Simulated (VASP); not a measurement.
# MgB2C2 in VASP: further runs, part 2 of 3

VASP 6.6.1. Earlier steps stand in the parts before.

### Step 3. Single point, PBE0

Input file POSCAR:

```
MgB2C2
1.0
    4.6171364700      7.1705446600      0.0000000000
   -4.6171364700      7.1705446600      0.0000000000
    0.0000000000      0.0000000000      8.2977687400
Mg B C
12 24 24
Direct
    0.0000000000      0.5000000000      0.1666670000
    0.5000000000      0.0000000000      0.1666670000
    0.0000000000      0.0000000000      0.0000000000
    0.5000000000      0.5000000000      0.0000000000
    0.0000000000      0.5000000000      0.5000000000
    0.5000000000      0.0000000000      0.5000000000
    0.0000000000      0.0000000000      0.3333330000
    0.5000000000      0.5000000000      0.3333330000
    0.0000000000      0.5000000000      0.8333330000
    0.5000000000      0.0000000000      0.8333330000
    0.0000000000      0.0000000000      0.6666670000
    0.5000000000      0.5000000000      0.6666670000
    0.3068680000      0.4227310000      0.1666670000
    0.8068680000      0.9227310000      0.1666670000
    0.1931320000      0.0772690000      0.1666670000
    0.6931320000      0.5772690000      0.1666670000
    0.4227310000      0.8068680000      0.0000000000
    0.9227310000      0.3068680000      0.0000000000
    0.0772690000      0.6931320000      0.0000000000
    0.5772690000      0.1931320000      0.0000000000
    0.3068680000      0.4227310000      0.5000000000
    0.8068680000      0.9227310000      0.5000000000
    0.1931320000      0.0772690000      0.5000000000
    0.6931320000      0.5772690000      0.5000000000
    0.4227310000      0.8068680000      0.3333330000
    0.9227310000      0.3068680000      0.3333330000
    0.0772690000      0.6931320000      0.3333330000
    0.5772690000      0.1931320000      0.3333330000
    0.3068680000      0.4227310000      0.8333330000
    0.8068680000      0.9227310000      0.8333330000
    0.1931320000      0.0772690000      0.8333330000
    0.6931320000      0.5772690000      0.8333330000
    0.4227310000      0.8068680000      0.6666670000
    0.9227310000      0.3068680000      0.6666670000
    0.0772690000      0.6931320000      0.6666670000
    0.5772690000      0.1931320000      0.6666670000
    0.0025650000      0.2182510000      0.1666670000
    0.5025650000      0.7182510000      0.1666670000
    0.4974350000      0.2817490000      0.1666670000
    0.9974350000      0.7817490000      0.1666670000
    0.2182510000      0.5025650000      0.0000000000
    0.7182510000      0.0025650000      0.0000000000
    0.2817490000      0.9974350000      0.0000000000
    0.7817490000      0.4974350000      0.0000000000
    0.0025650000      0.2182510000      0.5000000000
    0.5025650000      0.7182510000      0.5000000000
    0.4974350000      0.2817490000      0.5000000000
    0.9974350000      0.7817490000      0.5000000000
    0.2182510000      0.5025650000      0.3333330000
    0.7182510000      0.0025650000      0.3333330000
    0.2817490000      0.9974350000      0.3333330000
    0.7817490000      0.4974350000      0.3333330000
    0.0025650000      0.2182510000      0.8333330000
    0.5025650000      0.7182510000      0.8333330000
    0.4974350000      0.2817490000      0.8333330000
    0.9974350000      0.7817490000      0.8333330000
    0.2182510000      0.5025650000      0.6666670000
    0.7182510000      0.0025650000      0.6666670000
    0.2817490000      0.9974350000      0.6666670000
    0.7817490000      0.4974350000      0.6666670000
```

Input file INCAR.step1:

```
ALGO = Normal ; EDIFF = 1E-5
ENCUT = 520 ; GGA = PE
ISIF = 2 ; ISMEAR = 0
LASPH = True ; LCHARG = False
LREAL = Auto ; LUSENCCL = False
LWAVE = True ; NBANDS = 132
NELM = 100 ; PREC = Accurate
SIGMA = 0.01
```

Input file INCAR.step2:

```
AEXX = 0.25 ; ALGO = Normal
EDIFF = 1E-6 ; ENCUT = 520
GGA = PE ; ISIF = 2
ISMEAR = 0 ; ISTART = 1
LASPH = True ; LCHARG = False
LHFCALC = True ; LREAL = Auto
LUSENCCL = False ; LWAVE = False
NBANDS = 132 ; NELM = 100
PREC = Accurate ; PRECFOCK = Fast
SIGMA = 0.01
```

Input file KPOINTS:

```
k-points
0
Gamma
  1 1 1
```

Potentials or basis: VASP PAW PBE potentials, release 64 (Mg, B, C).

Launch:

```console
> cat potpaw_PBE.64/Mg/POTCAR potpaw_PBE.64/B/POTCAR potpaw_PBE.64/C/POTCAR > POTCAR
> cp INCAR.step1 INCAR
> mpirun -np 1 vasp_gam > vasp.out
> cp INCAR.step2 INCAR
> mpirun -np 1 vasp_gam > vasp.out
```

OUTCAR:

```text
AEXX = 0.25
   EDIFF = 1E-6
   ENCUT = 520
   GGA = PE
   ISIF = 2
   ISMEAR = 0
   ISTART = 1
   LASPH = True
   LHFCALC = True
   LREAL = Auto
   NELM = 100
   PREC = Accurate
   PRECFOCK = Fast

 ion  position               nearest neighbor table
   1  0.000  0.500  0.167-  49 2.33  52 2.33  41 2.33  44 2.33  37 2.39  40 2.39  13 2.42  16 2.42
                            26 2.44  27 2.44  18 2.44  19 2.44   5 2.77   9 2.77
   2  0.500  0.000  0.167-  50 2.33  51 2.33  42 2.33  43 2.33  38 2.39  39 2.39  14 2.42  15 2.42
                            25 2.44  28 2.44  17 2.44  20 2.44   6 2.77  10 2.77
   3  0.000  0.000  0.000-  37 2.33  40 2.33  53 2.33  56 2.33  42 2.39  43 2.39  18 2.42  19 2.42
                            30 2.44  31 2.44  14 2.44  15 2.44   7 2.77  11 2.77
   4  0.500  0.500  0.000-  38 2.33  39 2.33  54 2.33  55 2.33  41 2.39  44 2.39  17 2.42  20 2.42
                            29 2.44  32 2.44  13 2.44  16 2.44   8 2.77  12 2.77
   5  0.000  0.500  0.500-  49 2.33  52 2.33  57 2.33  60 2.33  45 2.39  48 2.39  21 2.42  24 2.42
                            34 2.44  35 2.44  26 2.44  27 2.44   1 2.77   9 2.77
   6  0.500  0.000  0.500-  50 2.33  51 2.33  58 2.33  59 2.33  46 2.39  47 2.39  22 2.42  23 2.42
[... 284 lines left out ...]
      2     -12.2956      2.00000
      3     -11.3771      2.00000
      4     -11.3771      2.00000
      5     -11.1958      2.00000
      6     -11.1958      2.00000
[... 100 lines left out ...]
    107       9.3367      0.00000
    108       9.3367      0.00000
 [bands above 108 left out]

------------------------ aborting loop because EDIFF is reached ----------------------------------------

  FORCE on cell =-STRESS in cart. coord.  units (eV):
  Direction    XX          YY          ZZ          XY          YZ          ZX
  --------------------------------------------------------------------------------------
  -------------------------------------------------------------------------------------
  Total        1.1010990     -2.7270628    -13.8498272      0.0000000      0.0000000      0.0000000
  in kB        3.2108554     -7.9522412    -40.3867362      0.0000000      0.0000000      0.0000000
  external PRESSURE =     -15.0427073 kB  Pullay stress =       0.0000000 kB

 VOLUME and BASIS-vectors are now :
 -----------------------------------------------------------------------------
  energy-cutoff  :      520.00
  volume of cell :      549.43
      direct lattice vectors                 reciprocal lattice vectors
     4.617136470  7.170544660  0.000000000     0.108292229  0.069729710 -0.000000000
    -4.617136470  7.170544660  0.000000000    -0.108292229  0.069729710  0.000000000
     0.000000000  0.000000000  8.297768740     0.000000000 -0.000000000  0.120514325

 POSITION                                       TOTAL-FORCE (eV/Angst)
 -----------------------------------------------------------------------------------
     -2.30857      3.58527      1.38296        -0.000000      0.000000      0.000000
      2.30857      3.58527      1.38296        -0.000000      0.000000      0.000000
      0.00000      0.00000      0.00000        -0.000000      0.000000     -0.000000
      0.00000      7.17054      0.00000        -0.000000      0.000000      0.000000
     -2.30857      3.58527      4.14888        -0.000000      0.000000     -0.000000
      2.30857      3.58527      4.14888        -0.000000      0.000000      0.000000
[... 52 lines left out ...]
     -3.30442      9.17245      5.53185        -0.178804      0.149175      0.000000
      1.31272      9.17245      5.53185        -0.178804      0.149175      0.000000
 -----------------------------------------------------------------------------------
    total drift:                               -0.000003      0.000001     -0.000000

  FREE ENERGIE OF THE ION-ELECTRON SYSTEM (eV)
  ---------------------------------------------------
  free  energy   TOTEN  =      -485.4211037155 eV

  energy  without entropy=     -485.4211037155  energy(sigma->0) =     -485.42110372
```

It took 4.2 min on 1 × NVIDIA H100 80GB with 1 thread of AMD EPYC 7R13 (Zen 3), shared host; peak memory 1.4 GiB.

What came out:

* Free energy: -485.4211 eV
* Pressure: -1.5 GPa
* Largest force: 0.263 eV/Å
* Band gap on the k mesh: 3.33 eV

Forces in eV/Å, atoms in the order of the input:
```
Mg   0.000  0.000  0.000
Mg   0.000  0.000  0.000
Mg   0.000  0.000  0.000
Mg   0.000  0.000  0.000
Mg   0.000  0.000  0.000
Mg   0.000  0.000  0.000
Mg   0.000  0.000  0.000
Mg   0.000  0.000  0.000
Mg   0.000  0.000  0.000
Mg   0.000  0.000  0.000
Mg   0.000  0.000  0.000
Mg   0.000  0.000  0.000
B   -0.250  0.081  0.000
B   -0.250  0.081  0.000
B    0.250 -0.081  0.000
B    0.250 -0.081  0.000
B    0.250  0.081  0.000
B    0.250  0.081  0.000
B   -0.250 -0.081  0.000
B   -0.250 -0.081  0.000
B   -0.250  0.081  0.000
B   -0.250  0.081  0.000
B    0.250 -0.081  0.000
B    0.250 -0.081  0.000
B    0.250  0.081  0.000
B    0.250  0.081  0.000
B   -0.250 -0.081  0.000
B   -0.250 -0.081  0.000
B   -0.250  0.081  0.000
B   -0.250  0.081  0.000
B    0.250 -0.081  0.000
B    0.250 -0.081  0.000
B    0.250  0.081  0.000
B    0.250  0.081  0.000
B   -0.250 -0.081  0.000
B   -0.250 -0.081  0.000
C   -0.179 -0.149  0.000
C   -0.179 -0.149  0.000
C    0.179  0.149  0.000
C    0.179  0.149  0.000
C    0.179 -0.149  0.000
C    0.179 -0.149  0.000
C   -0.179  0.149  0.000
C   -0.179  0.149  0.000
C   -0.179 -0.149  0.000
C   -0.179 -0.149  0.000
C    0.179  0.149  0.000
C    0.179  0.149  0.000
C    0.179 -0.149  0.000
C    0.179 -0.149  0.000
C   -0.179  0.149  0.000
C   -0.179  0.149  0.000
C   -0.179 -0.149  0.000
C   -0.179 -0.149  0.000
C    0.179  0.149  0.000
C    0.179  0.149  0.000
C    0.179 -0.149  0.000
C    0.179 -0.149  0.000
C   -0.179  0.149  0.000
C   -0.179  0.149  0.000
```

Stress tensor (GPa, compression positive):
```
 0.32  0.00  0.00
 0.00 -0.80  0.00
 0.00  0.00 -4.04
```

Caveat: the k points lie up to 0.81 Å⁻¹ apart; the PAW data sets were made with another functional, which shifts forces and pressure a little.

### Step 4. Single point, PBE0

Input file POSCAR:

```
MgB2C2
1.0
    4.6171364732      7.1705446614      0.0000000000
   -4.6171364732      7.1705446614      0.0000000000
    0.0000000000      0.0000000000      8.2977687449
Mg B C
12 24 24
Direct
    0.0000000000      0.5000000000      0.1666666667
    0.5000000000      0.0000000000      0.1666666667
    0.0000000000      0.0000000000      0.0000000000
    0.5000000000      0.5000000000      0.0000000000
    0.0000000000      0.5000000000      0.5000000000
    0.5000000000      0.0000000000      0.5000000000
    0.0000000000      0.0000000000      0.3333333333
    0.5000000000      0.5000000000      0.3333333333
    0.0000000000      0.5000000000      0.8333333333
    0.5000000000      0.0000000000      0.8333333333
    0.0000000000      0.0000000000      0.6666666667
    0.5000000000      0.5000000000      0.6666666667
    0.3035181403      0.4275845912      0.1666666667
    0.8035181403      0.9275845912      0.1666666667
    0.1964818597      0.0724154088      0.1666666667
    0.6964818597      0.5724154088      0.1666666667
    0.4275845912      0.8035181403      0.0000000000
    0.9275845912      0.3035181403      0.0000000000
    0.0724154088      0.6964818597      0.0000000000
    0.5724154088      0.1964818597      0.0000000000
    0.3035181403      0.4275845912      0.5000000000
    0.8035181403      0.9275845912      0.5000000000
    0.1964818597      0.0724154088      0.5000000000
    0.6964818597      0.5724154088      0.5000000000
    0.4275845912      0.8035181403      0.3333333333
    0.9275845912      0.3035181403      0.3333333333
    0.0724154088      0.6964818597      0.3333333333
    0.5724154088      0.1964818597      0.3333333333
    0.3035181403      0.4275845912      0.8333333333
    0.8035181403      0.9275845912      0.8333333333
    0.1964818597      0.0724154088      0.8333333333
    0.6964818597      0.5724154088      0.8333333333
    0.4275845912      0.8035181403      0.6666666667
    0.9275845912      0.3035181403      0.6666666667
    0.0724154088      0.6964818597      0.6666666667
    0.5724154088      0.1964818597      0.6666666667
    0.0051985036      0.2148282261      0.1666666667
    0.5051985036      0.7148282261      0.1666666667
    0.4948014964      0.2851717739      0.1666666667
    0.9948014964      0.7851717739      0.1666666667
    0.2148282261      0.5051985036      0.0000000000
    0.7148282261      0.0051985036      0.0000000000
    0.2851717739      0.9948014964      0.0000000000
    0.7851717739      0.4948014964      0.0000000000
    0.0051985036      0.2148282261      0.5000000000
    0.5051985036      0.7148282261      0.5000000000
    0.4948014964      0.2851717739      0.5000000000
    0.9948014964      0.7851717739      0.5000000000
    0.2148282261      0.5051985036      0.3333333333
    0.7148282261      0.0051985036      0.3333333333
    0.2851717739      0.9948014964      0.3333333333
    0.7851717739      0.4948014964      0.3333333333
    0.0051985036      0.2148282261      0.8333333333
    0.5051985036      0.7148282261      0.8333333333
    0.4948014964      0.2851717739      0.8333333333
    0.9948014964      0.7851717739      0.8333333333
    0.2148282261      0.5051985036      0.6666666667
    0.7148282261      0.0051985036      0.6666666667
    0.2851717739      0.9948014964      0.6666666667
    0.7851717739      0.4948014964      0.6666666667
```

Input file INCAR.step1:

```
  PREC = Accurate
  ENCUT = 520
  EDIFF = 1E-5
  ISMEAR = 0
  SIGMA = 0.01
  LREAL = Auto
  LASPH = T
  NELM = 80
  ALGO = Normal
  ISIF = 2
  LWAVE = T
  NBANDS = 132
  GGA = PE
  LUSENCCL = F
```

Input file INCAR.step2:

```
  PREC = Accurate
  ENCUT = 520
  EDIFF = 1E-6
  ISMEAR = 0
  SIGMA = 0.01
  LREAL = Auto
  LASPH = T
  NELM = 80
  ALGO = Normal
  ISIF = 2
  LWAVE = F
  LCHARG = T
  GGA = PE
  LHFCALC = T
  AEXX = 0.25
  PRECFOCK = Fast
  LELF = T
  LVHAR = T
  NBANDS = 132
  ISTART = 1
  LUSENCCL = F
```

Input file KPOINTS:

```
regular mesh
0
Gamma
  1 1 1
```

Launch:

```console
> cat potpaw_PBE.64/Mg/POTCAR potpaw_PBE.64/B/POTCAR potpaw_PBE.64/C/POTCAR > POTCAR
> cp INCAR.step1 INCAR
> mpirun -np 1 vasp_gam > vasp.out
> cp INCAR.step2 INCAR
> mpirun -np 1 vasp_gam > vasp.out
```

It took 3.7 min on 1 × NVIDIA H100 80GB with 1 thread of AMD EPYC 7R13 (Zen 3), shared host; peak memory 1.4 GiB.

The run converged. Its results:

* Free energy: -485.4950 eV
* Pressure: -1.3 GPa
* Largest force: 0.013 eV/Å
* Band gap on the k mesh: 3.38 eV

Forces on the atoms (eV/Å):
```
Mg   0.000  0.000  0.000
Mg   0.000  0.000  0.000
Mg   0.000  0.000  0.000
Mg   0.000  0.000  0.000
Mg   0.000  0.000  0.000
Mg   0.000  0.000  0.000
Mg   0.000  0.000  0.000
Mg   0.000  0.000  0.000
Mg   0.000  0.000  0.000
Mg   0.000  0.000  0.000
Mg   0.000  0.000  0.000
Mg   0.000  0.000  0.000
B   -0.001  0.001  0.000
B   -0.001  0.001  0.000
B    0.001 -0.001  0.000
B    0.001 -0.001  0.000
B    0.001  0.001  0.000
B    0.001  0.001  0.000
B   -0.001 -0.001  0.000
B   -0.001 -0.001  0.000
B   -0.001  0.001  0.000
B   -0.001  0.001  0.000
B    0.001 -0.001  0.000
B    0.001 -0.001  0.000
B    0.001  0.001  0.000
B    0.001  0.001  0.000
B   -0.001 -0.001  0.000
B   -0.001 -0.001  0.000
B   -0.001  0.001  0.000
B   -0.001  0.001  0.000
B    0.001 -0.001  0.000
B    0.001 -0.001  0.000
B    0.001  0.001  0.000
B    0.001  0.001  0.000
B   -0.001 -0.001  0.000
B   -0.001 -0.001  0.000
C   -0.002  0.013  0.000
C   -0.002  0.013  0.000
C    0.002 -0.013  0.000
C    0.002 -0.013  0.000
C    0.002  0.013  0.000
C    0.002  0.013  0.000
C   -0.002 -0.013  0.000
C   -0.002 -0.013  0.000
C   -0.002  0.013  0.000
C   -0.002  0.013  0.000
C    0.002 -0.013  0.000
C    0.002 -0.013  0.000
C    0.002  0.013  0.000
C    0.002  0.013  0.000
C   -0.002 -0.013  0.000
C   -0.002 -0.013  0.000
C   -0.002  0.013  0.000
C   -0.002  0.013  0.000
C    0.002 -0.013  0.000
C    0.002 -0.013  0.000
C    0.002  0.013  0.000
C    0.002  0.013  0.000
C   -0.002 -0.013  0.000
C   -0.002 -0.013  0.000
```

Stress tensor (GPa, compression positive):
```
 0.32  0.00  0.00
 0.00  0.04  0.00
 0.00  0.00 -4.20
```

Levels at points of the mesh, in eV from the valence-band top:
```tsv
k point	band 92	band 93	band 94	band 95	band 96	band 97	band 98	band 99	band 100	band 101
(0.00, 0.00, 0.00)	-0.99	-0.99	-0.69	-0.60	0.00	3.38	3.38	3.59	4.36	4.36
```

Caveat: the k points lie up to 0.81 Å⁻¹ apart; the PAW data sets were made with another functional, which shifts forces and pressure a little.

(Continued in part 3 of 3.)
